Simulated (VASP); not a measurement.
# Settings for YN: self-consistent run

YN, I4mm (no. 107), 2 atoms in the cell. PBE; PAW potentials Y_sv, N (PBE set). VASP 6.6.1. The cell is changed on purpose: last atom moved by 0.08 Å along z, cell strained by -1.0% along z.

Wanted: energy within 2 meV/atom.

What the run is for: energy; Accuracy asked: standard.

POSCAR:
```
YN
1.0
    0.0000000000      2.4385000000      2.4141150000
    2.4385000000      0.0000000000      2.4141150000
    2.4385000000      2.4385000000      0.0000000000
Y N
1 1
Direct
    0.0000000000      0.0000000000      0.0000000000
    0.5164035300      0.5164035300      0.4835964700
```

The series start from Plane-wave cutoff (eV): 520; k-point mesh: 8 × 8 × 8; Precision mode (PREC): Accurate; Electronic threshold (eV): 1e-6; Bands in all (NBANDS): 18; Aspherical gradient terms in the spheres (LASPH): yes; Electronic algorithm: ALGO=Normal; Use of symmetry (ISYM): defaults; Density mixing: defaults. Each series keeps the choices made before it, and each single choice may use up half of a tolerance.

## Plane-wave cutoff (eV)

| Plane-wave cutoff (eV) | Energy less reference (meV/atom) | SCF iterations | Time (s) |
|---|---|---|---|
| 320 | 8.3 | 13 | 31 |
| 400 | 0.9 | 14 | 40 |
| 460 | 2.0 | 14 | 45 |
| 520 | 3.2 | 14 | 52 |
| 600 | 2.4 | 14 | 55 |
| 700 | 0.8 | 14 | 67 |
| 840 (reference) | 0.0 | 14 | 89 |

Chosen: 700, the loosest value from which every tighter one stays within half of the tolerance.

## k-point mesh

| k-point mesh | Energy less reference (meV/atom) | SCF iterations | Time (s) |
|---|---|---|---|
| 3 × 3 × 3 | 92.8 | 14 | 13 |
| 4 × 4 × 4 | 24.3 | 14 | 20 |
| 5 × 5 × 5 | 8.6 | 14 | 24 |
| 6 × 6 × 6 | 3.4 | 14 | 41 |
| 8 × 8 × 8 | 0.7 | 14 | 67 |
| 10 × 10 × 10 | 0.2 | 14 | 111 |
| 12 × 12 × 12 | 0.0 | 14 | 170 |
| 15 × 15 × 15 (reference) | 0.0 | 14 | 290 |

Chosen: 8 × 8 × 8.

## Precision mode (PREC)

| Precision mode (PREC) | Energy less reference (meV/atom) | SCF iterations | Time (s) |
|---|---|---|---|
| Low | -0.1 | 14 | 34 |
| SingleN | -0.1 | 14 | 34 |
| Normal | 0.0 | 14 | 39 |
| Accurate (reference) | 0.0 | 14 | 67 |

Chosen: Low.

## Electronic threshold (eV)

| Electronic threshold (eV) | Energy less reference (meV/atom) | SCF iterations | Time (s) |
|---|---|---|---|
| 0.001 | 0.0 | 10 | 32 |
| 0.0001 | 0.0 | 11 | 37 |
| 1e-5 | 0.0 | 12 | 40 |
| 1e-6 | 0.0 | 14 | 34 |
| 1e-7 | 0.0 | 14 | 50 |
| 1e-8 (reference) | 0.0 | 16 | 56 |

Chosen: 0.001.

## Bands in all (NBANDS)

| Bands in all (NBANDS) | Energy less reference (meV/atom) | SCF iterations | Time (s) |
|---|---|---|---|
| 9 | 0.1 | 10 | 14 |
| 10 | 0.2 | 10 | 16 |
| 12 | 0.2 | 10 | 22 |
| 14 | 0.2 | 10 | 21 |
| 18 | 0.1 | 10 | 32 |
| 28 (reference) | 0.0 | 10 | 46 |

Chosen: 9.

## Aspherical gradient terms in the spheres (LASPH)

| Aspherical gradient terms in the spheres (LASPH) | Energy less reference (meV/atom) | SCF iterations | Time (s) |
|---|---|---|---|
| yes | 0.0 | 10 | 14 |
| no | -0.1 | 10 | 14 |

Chosen: yes; no other choice that stays within half of the tolerance saves 30 % of the time.

## Electronic algorithm

| Electronic algorithm | Energy less reference (meV/atom) | SCF iterations | Time (s) |
|---|---|---|---|
| ALGO=Normal | 0.0 | 10 | 14 |
| ALGO=Fast | -1.8 | 13 | 19 |
| ALGO=VeryFast | -2.2 | 20 | 26 |
| ALGO=All ISEARCH=1 | 0.2 | 15 | 23 |
| ALGO=All ISEARCH=0 | 0.2 | 15 | 23 |
| ALGO=Damped TIME=0.4 | 6.1 | 25 | 29 |
| ALGO=Damped TIME=0.1 | 29.1 | 40 | 46 |
| ALGO=Old Fast | 0.0 | 17 | 28 |

Chosen: ALGO=Normal.

## Use of symmetry (ISYM)

| Use of symmetry (ISYM) | Energy less reference (meV/atom) | SCF iterations | Time (s) |
|---|---|---|---|
| defaults | 0.0 | 10 | 14 |
| ISYM=1 | 0.0 | 10 | 16 |
| ISYM=0 | 0.0 | 10 | 58 |
| ISYM=-1 | 0.0 | 10 | 109 |

Chosen: defaults.

## Density mixing

| Density mixing | Energy less reference (meV/atom) | SCF iterations | Time (s) |
|---|---|---|---|
| defaults | 0.0 | 10 | 14 |
| AMIX=0.8 | -0.2 | 11 | 17 |
| AMIN=0.01 | 0.0 | 10 | 20 |
| BMIX=2.0 | -0.1 | 11 | 18 |
| MAXMIX=-10 | 0.0 | 10 | 18 |
| MIXPRE=0 | -0.1 | 16 | 31 |
| AMIX=0.2 | -0.1 | 11 | 18 |

Chosen: defaults.

## All choices together

| Input | Energy less reference (meV/atom) | Time (s) |
|---|---|---|
| the program's defaults (naive) | 9.3 | 5.1 |
| chosen settings | 1.5 | 14 |
| reference settings throughout | 0.0 | 880 |

The tolerance is met.

## The input

INCAR:
```
ALGO = Normal ; EDIFF = 0.001
EFERMI = MIDGAP ; ENCUT = 700
GGA = PE ; GGA_COMPAT = False
ISIF = 2 ; ISMEAR = 0
LASPH = True ; LCHARG = False
LREAL = False ; LWAVE = False
NBANDS = 9 ; NELM = 120
PREC = Low ; SIGMA = 0.03
```

KPOINTS:
```
Automatic mesh
0
Gamma
  8 8 8
  0 0 0
```

Commands:
```
cat potpaw_PBE.64/Y_sv/POTCAR potpaw_PBE.64/N/POTCAR > POTCAR
mpirun -np 1 vasp_std > vasp.out
```

The chosen input took VASP 6.6.1 14 s on 1 core (AMD EPYC 7R43 (Zen 3)), a shared host.

## An input that fails: one k point for a small cell

It runs to its end, but against the starting run it is off by 6846.7 meV/atom in the energy.

k mesh: 8 × 8 × 8 becomes 1 × 1 × 1.

Changed tags against the starting input:
```
- NELM = 120
+ NELM = 92
```
